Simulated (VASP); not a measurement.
# Ba3PN (Pm-3m) in VASP: notebook

Runs on Ba3PN. Level: r2SCAN. Tasks: single point.

Everything below comes from runs of VASP 6.6.1. Logs are shortened: lines on timing, memory, paths and dates and some standing lists are left out, and cuts for length are marked.

### Step 1. The cell of the first run

It takes space group Pm-3m (No. 221, cubic). Conventional cell: a = 5.358 Å, b = 5.358 Å, c = 5.358 Å, α = 90.00°, β = 90.00°, γ = 90.00°. Ba (site symmetry 4/mmm) has 2 N at 2.68 Å within 3.5 Å. P (site symmetry m-3m) has 12 Ba at 3.79 Å and 8 N at 4.64 Å within 5.0 Å. Within 3.5 Å of N (site symmetry m-3m) lie 6 Ba at 2.68 Å.

### Step 2. Single point, r2SCAN

POSCAR

```
Ba3PN
1.0
    5.3583268948      0.0000000000      0.0000000000
    0.0000000000      5.3583268948      0.0000000000
    0.0000000000      0.0000000000      5.3583268948
Ba P N
3 1 1
Direct
    0.0000000000      0.5000000000      0.5000000000
    0.5000000000      0.0000000000      0.5000000000
    0.5000000000      0.5000000000      0.0000000000
    0.0000000000      0.0000000000      0.0000000000
    0.5000000000      0.5000000000      0.5000000000
```

INCAR.step1

```
PREC = Accurate
ENCUT = 520
ISMEAR = 0
SIGMA = 0.01
LREAL = F
LASPH = T
NELM = 100
NBANDS = 28
GGA = PE
ALGO = Normal
EDIFF = 1E-4
LWAVE = T
LCHARG = F
```

INCAR.step2

```
PREC = Accurate
ENCUT = 520
EDIFF = 1E-6
ISMEAR = 0
SIGMA = 0.01
LREAL = F
LASPH = T
NELM = 100
ALGO = Normal
ISIF = 2
LWAVE = F
LCHARG = F
METAGGA = R2SCAN
LMIXTAU = T
NBANDS = 28
ISTART = 1
```

KPOINTS

```
Automatic mesh
0
Gamma
  4 4 4
```

Potentials or basis: VASP PAW PBE potentials, release 64 (Ba_sv, P, N).

Command:

```sh
> cat potpaw_PBE.64/Ba_sv/POTCAR potpaw_PBE.64/P/POTCAR potpaw_PBE.64/N/POTCAR > POTCAR
> cp INCAR.step1 INCAR
> mpirun -np 1 vasp_std > vasp.out
> cp INCAR.step2 INCAR
> mpirun -np 1 vasp_std > vasp.out
```

OUTCAR:

```text
PREC = Accurate
   ENCUT = 520
   EDIFF = 1E-6
   ISMEAR = 0
   LREAL = F
   LASPH = T
   NELM = 100
   ISIF = 2
   METAGGA = R2SCAN
   ISTART = 1

 ion  position               nearest neighbor table
   1  0.000  0.500  0.500-   5 2.68   5 2.68   4 3.79   2 3.79   3 3.79   4 3.79   2 3.79   4 3.79
                             4 3.79   2 3.79   3 3.79   3 3.79   3 3.79   2 3.79
   2  0.500  0.000  0.500-   5 2.68   5 2.68   4 3.79   1 3.79   3 3.79   4 3.79   1 3.79   3 3.79
                             3 3.79   3 3.79   1 3.79   4 3.79   4 3.79   1 3.79
   3  0.500  0.500  0.000-   5 2.68   5 2.68   4 3.79   1 3.79   1 3.79   2 3.79   2 3.79   2 3.79
                             4 3.79   2 3.79   1 3.79   4 3.79   1 3.79   4 3.79
   4  0.000  0.000  0.000-   1 3.79   2 3.79   3 3.79   1 3.79   2 3.79   1 3.79   3 3.79   1 3.79
                             2 3.79   3 3.79   2 3.79   3 3.79
   5  0.500  0.500  0.500-   1 2.68   2 2.68   3 2.68   3 2.68   2 2.68   1 2.68

  LATTYP: Found a simple cubic cell.
 ALAT       =     5.3583268948

  Lattice vectors:

 A1 = (   5.3583268948,   0.0000000000,   0.0000000000)
 A2 = (   0.0000000000,   5.3583268948,   0.0000000000)
 A3 = (   0.0000000000,   0.0000000000,   5.3583268948)

Analysis of symmetry for initial positions (statically):
=====================================================================
 Subroutine PRICEL returns:
 Original cell was already a primitive cell.

 Routine SETGRP: Setting up the symmetry group for a
 simple cubic supercell.

 Subroutine GETGRP returns: Found 48 space group operations
 (whereof 48 operations were pure point group operations)
 out of a pool of 48 trial point group operations.

The static configuration has the point symmetry O_h .

Analysis of symmetry for dynamics (positions and initial velocities):
=====================================================================
 Subroutine PRICEL returns:
 Original cell was already a primitive cell.

 Routine SETGRP: Setting up the symmetry group for a
 simple cubic supercell.

 Subroutine GETGRP returns: Found 48 space group operations
 (whereof 48 operations were pure point group operations)
 out of a pool of 48 trial point group operations.

The dynamic configuration has the point symmetry O_h .
[... 86 lines left out ...]
   LSORBIT =      F    spin-orbit coupling
   LASPH  =      T    aspherical Exc in radial PAW
   ENCUT  =  520.0 eV  38.22 Ry    6.18 a.u.   9.96  9.96  9.96*2*pi/ulx,y,z
   NELM   =    100;   NELMIN=  2; NELMDL=  0     # of ELM steps
   EDIFF  = 0.1E-05   stopping-criterion for ELM
   LREAL  =      F    real-space projection
   EDIFFG = 0.1E-04   stopping-criterion for IOM
   NSW    =      0    number of steps for IOM
   IBRION =     -1    ionic relax: 0-MD 1-quasi-New 2-CG
   NFREE  =      0    steps in history (QN), initial steepest desc. (CG)
   ISIF   =      2    stress and relaxation
   ISYM   =      2    0-nonsym 1-usesym 2-fastsym
   POTIM  = 0.5000    time-step for ionic-motion
   TEBEG  =    0.0;   TEEND  =   0.0 temperature during run
   PSTRESS=    0.0 pullay stress
   NELECT =      40.0000    total number of electrons
   NUPDOWN=      -1.0000    fix difference up-down
   EMIN   =  10.00;   EMAX   =-10.00  energy-range for DOS
   EFERMI =   0.00;   METHOD = LEGACY
   ISMEAR =     0;   SIGMA  =   0.01  broadening in eV -4-tet -1-fermi 0-gaus
   EFERMI_NEDOS =   21; number of points for ismear=-14 and -15
   IALGO  =     38    algorithm
   IMIX   =      4    mixing-type and parameters
     AMIX     =   0.40;   BMIX     =  1.00
     AMIX_MAG =   1.60;   BMIX_MAG =  1.00
  volume/ion in A,a.u.               =      30.77       207.64
  Fermi-wavevector in a.u.,A,eV,Ry     =   1.044878  1.974533 14.854436  1.091770
  Thomas-Fermi vector in A             =   2.179650
   LORBIT       =      0    0 simple, 1 ext, 2 COOP (PROOUT), +10 PAW based schemes
   METAGGA = R2SCAN    functional components
   LHFCALC =     F    Hartree Fock is set to
   AEXX    =    0.0000 exact exchange contribution
   IVDW    =     0    specifies the selected vdW correction
   LEPSILON=     F    determine dielectric tensor
   LRPA    =     F    only Hartree local field effects (RPA)
 non-spin polarized calculation
 Gauss-broadening in eV      SIGMA  =   0.01
  energy-cutoff  :      520.00
  volume of cell :      153.85
 maximum number of plane-waves:      4224
 NGX is ok and might be reduce to    40
   NGX = 19   NGY = 19   NGZ = 19

 number of electron      39.9999992 magnetization

 Free energy of the ion-electron system (eV)
  ---------------------------------------------------
  ext. energy  EPLUGINS =         0.00000000
  ---------------------------------------------------
  free energy    TOTEN  =      -101.18518095 eV

  energy without entropy =     -101.18486281  energy(sigma->0) =     -101.18502188

 E-fermi :   3.3748     XC(G=0):  -9.3653

 val. band max:        3.3682318674   @ k =   0.0000   0.0000   0.0000
 cond. band min:       3.3791506127   @ k =   0.0000   0.0000   0.0000
 fundamental gap:      0.0109187454
 Fermi energy:         3.3747560355

 k-point     1 :       0.0000    0.0000    0.0000
  band No.  band energies     occupation
      1     -25.8540      2.00000
      2     -25.5362      2.00000
      3     -25.5362      2.00000
      4     -11.2366      2.00000
      5     -11.2366      2.00000
      6     -11.2366      2.00000
[... 299 lines left out ...]
     27       6.0010      0.00000
     28       7.9731      0.00000

------------------------ aborting loop because EDIFF is reached ----------------------------------------

  FORCE on cell =-STRESS in cart. coord.  units (eV):
  Direction    XX          YY          ZZ          XY          YZ          ZX
  --------------------------------------------------------------------------------------
  -------------------------------------------------------------------------------------
  Total        1.7806217      1.7806217      1.7806217      0.0000000      0.0000000     -0.0000000
  in kB       18.5436249     18.5436249     18.5436249      0.0000000      0.0000000     -0.0000000
  external PRESSURE =      18.5436249 kB  Pullay stress =       0.0000000 kB

 VOLUME and BASIS-vectors are now :
 -----------------------------------------------------------------------------
  energy-cutoff  :      520.00
  volume of cell :      153.85
      direct lattice vectors                 reciprocal lattice vectors
     5.358326895  0.000000000  0.000000000     0.186625419  0.000000000  0.000000000
     0.000000000  5.358326895  0.000000000     0.000000000  0.186625419  0.000000000
     0.000000000  0.000000000  5.358326895     0.000000000  0.000000000  0.186625419

 POSITION                                       TOTAL-FORCE (eV/Angst)
 -----------------------------------------------------------------------------------
      0.00000      2.67916      2.67916         0.000000      0.000000      0.000000
      2.67916      0.00000      2.67916         0.000000      0.000000      0.000000
      2.67916      2.67916      0.00000         0.000000      0.000000      0.000000
      0.00000      0.00000      0.00000         0.000000      0.000000      0.000000
      2.67916      2.67916      2.67916         0.000000      0.000000      0.000000
 -----------------------------------------------------------------------------------
    total drift:                                0.000000     -0.000000     -0.000000

  FREE ENERGIE OF THE ION-ELECTRON SYSTEM (eV)
  ---------------------------------------------------
  free  energy   TOTEN  =      -101.1851809467 eV

  energy  without entropy=     -101.1848628142  energy(sigma->0) =     -101.18502188
```

OUTCAR.step1:

```text
PREC = Accurate
   ENCUT = 520
   ISMEAR = 0
   LREAL = F
[... 530 lines left out ...]
      2.67916      0.00000      2.67916         0.000000      0.000000      0.000000
      2.67916      2.67916      0.00000         0.000000      0.000000      0.000000
      0.00000      0.00000      0.00000         0.000000      0.000000      0.000000
      2.67916      2.67916      2.67916         0.000000      0.000000      0.000000
 -----------------------------------------------------------------------------------
    total drift:                                0.000000     -0.000000     -0.000000

  FREE ENERGIE OF THE ION-ELECTRON SYSTEM (eV)
  ---------------------------------------------------
  free  energy   TOTEN  =       -22.2182715593 eV

  energy  without entropy=      -22.2180305244  energy(sigma->0) =      -22.21815104
```

OSZICAR.step1:

```text
N       E                     dE             d eps       ncg     rms          rms(c)
DAV:   1     0.285919572882E+03    0.28592E+03   -0.17910E+04   560   0.124E+03
DAV:   2    -0.793977736341E+01   -0.29386E+03   -0.28621E+03   840   0.255E+02
DAV:   3    -0.282301673882E+02   -0.20290E+02   -0.20081E+02   656   0.675E+01
DAV:   4    -0.287925736543E+02   -0.56241E+00   -0.56177E+00   872   0.999E+00
DAV:   5    -0.287992043522E+02   -0.66307E-02   -0.66289E-02   716   0.110E+00    0.134E+01
DAV:   6    -0.227340725057E+02    0.60651E+01   -0.43067E+01   644   0.204E+01    0.871E+00
DAV:   7    -0.224348627470E+02    0.29921E+00   -0.54337E+00   648   0.716E+00    0.348E+00
DAV:   8    -0.222332887709E+02    0.20157E+00   -0.10326E+00   728   0.422E+00    0.147E+00
DAV:   9    -0.222153715303E+02    0.17917E-01   -0.13672E-01   692   0.158E+00    0.481E-01
DAV:  10    -0.222182279374E+02   -0.28564E-02   -0.11779E-02   756   0.511E-01    0.281E-01
DAV:  11    -0.222183155846E+02   -0.87647E-04   -0.22775E-03   640   0.177E-01    0.738E-02
DAV:  12    -0.222182715593E+02    0.44025E-04   -0.66509E-04   588   0.827E-02
   1 F= -.22218272E+02 E0= -.22218151E+02  d E =-.241035E-03
```

Wall time 1.8 min (1 thread of Intel Xeon Platinum 8488C (Sapphire Rapids), shared host); peak memory 0.28 GiB.

Results:

```
Free energy            : -101.1852 eV
Pressure               : 1.9 GPa
Band gap on the k mesh : 0.01 eV, direct
```

Caveat: the PAW data sets were made with another functional, which shifts forces and pressure a little; spin-orbit coupling is left out, which moves the levels of the heavy elements.

### Step 3. Single point, r2SCAN

This run uses another cell than the first one, of 31.74 Å³/atom, 1.032 times its volume.

Edit POSCAR of step 2 so:

```diff
@@ -2,5 +2,5 @@
 1.0
-    5.3583268948      0.0000000000      0.0000000000
-    0.0000000000      5.3583268948      0.0000000000
-    0.0000000000      0.0000000000      5.3583268948
+    5.4141468172      0.0000000000      0.0000000000
+    0.0000000000      5.4141468172      0.0000000000
+    0.0000000000      0.0000000000      5.4141468172
 Ba P N
```

INCAR.step1

```
SYSTEM = Ba3PN
ALGO = Normal ; EDIFF = 1E-4
ENCUT = 520 ; GGA = PE
ISMEAR = 0 ; LASPH = .TRUE.
LCHARG = .FALSE. ; LREAL = .FALSE.
LWAVE = .TRUE. ; NBANDS = 28
NELM = 100 ; PREC = Accurate
SIGMA = 0.01
```

INCAR.step2

```
SYSTEM = Ba3PN
ALGO = Normal ; EDIFF = 1E-6
ENCUT = 520 ; ISIF = 2
ISMEAR = 0 ; ISTART = 1
LASPH = .TRUE. ; LCHARG = .FALSE.
LMIXTAU = .TRUE. ; LREAL = .FALSE.
LWAVE = .FALSE. ; METAGGA = R2SCAN
NBANDS = 28 ; NELM = 100
PREC = Accurate ; SIGMA = 0.01
```

KPOINTS

```
k-points
0
G
  4 4 4
  0 0 0
```

Potentials or basis: VASP PAW PBE potentials, release 64 (Ba_sv, P, N).

Command:

```sh
> cat potpaw_PBE.64/Ba_sv/POTCAR potpaw_PBE.64/P/POTCAR potpaw_PBE.64/N/POTCAR > POTCAR
> cp INCAR.step1 INCAR
> mpirun -np 1 vasp_std > vasp.out
> cp INCAR.step2 INCAR
> mpirun -np 1 vasp_std > vasp.out
```

OUTCAR:

```text
SYSTEM = Ba3PN
   EDIFF = 1E-6
   ENCUT = 520
   ISIF = 2
   ISMEAR = 0
   ISTART = 1
   LASPH = .TRUE.
   LREAL = .FALSE.
   METAGGA = R2SCAN
   NELM = 100
   PREC = Accurate

 ion  position               nearest neighbor table
   1  0.000  0.500  0.500-   5 2.71   5 2.71   4 3.83   2 3.83   3 3.83   4 3.83   2 3.83   4 3.83
                             4 3.83   2 3.83   3 3.83   3 3.83   3 3.83   2 3.83
   2  0.500  0.000  0.500-   5 2.71   5 2.71   4 3.83   1 3.83   3 3.83   4 3.83   1 3.83   3 3.83
                             3 3.83   3 3.83   1 3.83   4 3.83   4 3.83   1 3.83
   3  0.500  0.500  0.000-   5 2.71   5 2.71   4 3.83   1 3.83   1 3.83   2 3.83   2 3.83   2 3.83
                             4 3.83   2 3.83   1 3.83   4 3.83   1 3.83   4 3.83
   4  0.000  0.000  0.000-   1 3.83   2 3.83   3 3.83   1 3.83   2 3.83   1 3.83   3 3.83   1 3.83
                             2 3.83   3 3.83   2 3.83   3 3.83
   5  0.500  0.500  0.500-   1 2.71   2 2.71   3 2.71   3 2.71   2 2.71   1 2.71

  LATTYP: Found a simple cubic cell.
 ALAT       =     5.4141468172

  Lattice vectors:

 A1 = (   5.4141468172,   0.0000000000,   0.0000000000)
 A2 = (   0.0000000000,   5.4141468172,   0.0000000000)
[... 170 lines left out ...]
 cond. band min:       3.2490861278   @ k =   0.0000   0.0000   0.0000
 fundamental gap:      0.0659862339
 Fermi energy:         3.2163883049

 k-point     1 :       0.0000    0.0000    0.0000
  band No.  band energies     occupation
      1     -26.0518      2.00000
      2     -25.7708      2.00000
      3     -25.7708      2.00000
      4     -11.3828      2.00000
      5     -11.3828      2.00000
      6     -11.3828      2.00000
[... 299 lines left out ...]
     27       5.8045      0.00000
     28       7.7298      0.00000

------------------------ aborting loop because EDIFF is reached ----------------------------------------

  FORCE on cell =-STRESS in cart. coord.  units (eV):
  Direction    XX          YY          ZZ          XY          YZ          ZX
  --------------------------------------------------------------------------------------
  -------------------------------------------------------------------------------------
  Total        0.3874889      0.3874889      0.3874889     -0.0000000      0.0000000     -0.0000000
  in kB        3.9118286      3.9118286      3.9118286     -0.0000000      0.0000000     -0.0000000
  external PRESSURE =       3.9118286 kB  Pullay stress =       0.0000000 kB

 VOLUME and BASIS-vectors are now :
 -----------------------------------------------------------------------------
  energy-cutoff  :      520.00
  volume of cell :      158.70
      direct lattice vectors                 reciprocal lattice vectors
     5.414146817  0.000000000  0.000000000     0.184701308  0.000000000  0.000000000
     0.000000000  5.414146817  0.000000000     0.000000000  0.184701308  0.000000000
     0.000000000  0.000000000  5.414146817     0.000000000  0.000000000  0.184701308

 POSITION                                       TOTAL-FORCE (eV/Angst)
 -----------------------------------------------------------------------------------
      0.00000      2.70707      2.70707         0.000000      0.000000      0.000000
      2.70707      0.00000      2.70707         0.000000      0.000000      0.000000
      2.70707      2.70707      0.00000         0.000000      0.000000      0.000000
      0.00000      0.00000      0.00000         0.000000      0.000000      0.000000
      2.70707      2.70707      2.70707         0.000000      0.000000      0.000000
 -----------------------------------------------------------------------------------
    total drift:                                0.000000     -0.000000     -0.000000

  FREE ENERGIE OF THE ION-ELECTRON SYSTEM (eV)
  ---------------------------------------------------
  free  energy   TOTEN  =      -101.2196064748 eV

  energy  without entropy=     -101.2196064667  energy(sigma->0) =     -101.21960647
```

Wall time 1.7 min (1 thread of Intel Xeon Platinum 8488C (Sapphire Rapids), shared host); peak memory 0.28 GiB.

Results:

```yaml
Free_energy: -101.2196 eV
Pressure: 0.4 GPa
Band_gap_on_the_k_mesh: 0.07 eV, direct
```

Levels at points of the mesh, in eV from the valence-band top:
```
           k point  band 16  band 17  band 18  band 19  band 20  band 21  band 22  band 23  band 24  band 25
(0.00, 0.00, 0.00)    -1.00    -1.00     0.00     0.00     0.00     0.07     0.07     0.55     0.55     0.55
(0.50, 0.00, 0.00)    -1.96    -1.54    -1.54    -0.33    -0.33     1.06     1.52     2.10     2.19     2.63
(0.50, 0.50, 0.00)    -2.34    -1.93    -1.88    -1.88    -0.66     2.40     2.40     2.84     2.84     3.10
(0.50, 0.50, 0.50)    -2.64    -2.64    -1.31    -1.31    -1.31     1.76     1.81     1.81     1.81     2.62
```

Caveat: the PAW data sets were made with another functional, which shifts forces and pressure a little; spin-orbit coupling is left out, which moves the levels of the heavy elements.

### Step 4. Single point, r2SCAN

This run uses another cell than the first one, of 32.71 Å³/atom, 1.063 times its volume.

Edit POSCAR of step 3 so:

```diff
@@ -2,5 +2,5 @@
 1.0
-    5.4141468172      0.0000000000      0.0000000000
-    0.0000000000      5.4141468172      0.0000000000
-    0.0000000000      0.0000000000      5.4141468172
+    5.4688388706      0.0000000000      0.0000000000
+    0.0000000000      5.4688388706      0.0000000000
+    0.0000000000      0.0000000000      5.4688388706
 Ba P N
```

INCAR.step1

```
ALGO = Normal
EDIFF = 1E-4
ENCUT = 520
GGA = PE
ISMEAR = 0
LASPH = True
LCHARG = False
LREAL = False
LWAVE = True
NBANDS = 28
NELM = 80
PREC = Accurate
SIGMA = 0.01
```

INCAR.step2

```
ALGO = Normal
EDIFF = 1E-6
ENCUT = 520
ISIF = 2
ISMEAR = 0
ISTART = 1
LASPH = True
LCHARG = True
LELF = True
LMIXTAU = True
LREAL = False
LVHAR = True
LWAVE = False
METAGGA = R2SCAN
NBANDS = 28
NELM = 80
PREC = Accurate
SIGMA = 0.01
```

KPOINTS

```
k-points
0
Gamma
  4 4 4
```

Command:

```sh
> cat potpaw_PBE.64/Ba_sv/POTCAR potpaw_PBE.64/P/POTCAR potpaw_PBE.64/N/POTCAR > POTCAR
> cp INCAR.step1 INCAR
> mpirun -np 1 vasp_std > vasp.out
> cp INCAR.step2 INCAR
> mpirun -np 1 vasp_std > vasp.out
```

Run time: 2.3 min. Hardware: 1 thread of Intel Xeon Platinum 8488C (Sapphire Rapids), shared host; peak memory 0.3 GiB.

The run converged. Its results:

* Free energy: -101.2127 eV
* Pressure: -0.9 GPa
* Band gap on the k mesh: 0.15 eV, direct

Levels at points of the mesh, in eV from the valence-band top:
| k point | band 16 | band 17 | band 18 | band 19 | band 20 | band 21 | band 22 | band 23 | band 24 | band 25 |
| --- | --- | --- | --- | --- | --- | --- | --- | --- | --- | --- |
| (0.00, 0.00, 0.00) | -0.94 | -0.94 | 0.00 | 0.00 | 0.00 | 0.15 | 0.15 | 0.63 | 0.63 | 0.63 |
| (0.50, 0.00, 0.00) | -1.86 | -1.45 | -1.45 | -0.33 | -0.33 | 1.14 | 1.55 | 2.04 | 2.21 | 2.67 |
| (0.50, 0.50, 0.00) | -2.24 | -1.81 | -1.78 | -1.78 | -0.65 | 2.42 | 2.42 | 2.83 | 2.83 | 3.05 |
| (0.50, 0.50, 0.50) | -2.52 | -2.52 | -1.25 | -1.25 | -1.25 | 1.76 | 1.83 | 1.83 | 1.83 | 2.64 |

Caveat: the PAW data sets were made with another functional, which shifts forces and pressure a little; spin-orbit coupling is left out, which moves the levels of the heavy elements.

### Step 5. Overview

| cell | gap on the mesh (eV) | pressure (GPa) |
| --- | --- | --- |
| a = 5.358 Å, 5 atoms | 0.01 | 1.9 |
| a = 5.414 Å, 5 atoms | 0.07 | 0.4 |
| a = 5.469 Å, 5 atoms | 0.15 | -0.9 |

Alike in all rows: task single point; level r2SCAN; potentials or basis VASP PAW PBE potentials, release 64 (Ba_sv, P, N); no spin polarisation; k mesh 4 × 4 × 4; cutoff (eV) 520; smearing gaussian 0.01 eV.

Caveats: the PAW data sets were made with another functional, which shifts forces and pressure a little; spin-orbit coupling is left out, which moves the levels of the heavy elements.

Absolute energies hang on the potentials; compare differences alone.
